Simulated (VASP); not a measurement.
Here is a VASP 6.6.1 calculation.

File INCAR:

```
SYSTEM = Si
PREC = Accurate ; ENCUT = 520
EDIFF = 1E-6 ; ISMEAR = 0
SIGMA = 0.05 ; LREAL = .False.
LASPH = .True. ; NELM = 100
ALGO = Normal ; ISIF = 2
LWAVE = .False. ; LCHARG = .False.
GGA = PS ; NBANDS = 11
```

KPOINTS

```
Automatic mesh
0
Gamma
  20 20 10
  0 0 0
```

POSCAR

```
Si
1.0
    2.5575770110      0.0000000000      0.0000000000
   -1.2787885055      2.2149266637      0.0000000000
    0.0000000000      0.0000000000      4.3340671649
Si
2
Direct
    0.3333333333      0.6666666667      0.2500000000
    0.6666666667      0.3333333333      0.7500000000
```

Potentials or basis: VASP PAW PBE potentials, release 64 (Si).

The run is started by

```console
$ cat potpaw_PBE.64/Si/POTCAR > POTCAR
$ mpirun -np 1 vasp_std > vasp.out
```

**Question.** What does it give for the band gap on the k mesh?

**Answer.** None (metal or under the smearing width).

**Question.** Estimate the pressure.

**Answer.** 16.3 GPa.

Caveat: so large a pressure means that the cell lies far from this level's equilibrium, or that cutoff or potentials fall short; the potentials were made for another functional, which shifts forces and pressure.

The PBEsol single point behind this (2 atoms in its input) took 35 s of wall time on one MPI rank of Intel Xeon Platinum 8375C (Ice Lake). The host was shared with other jobs.
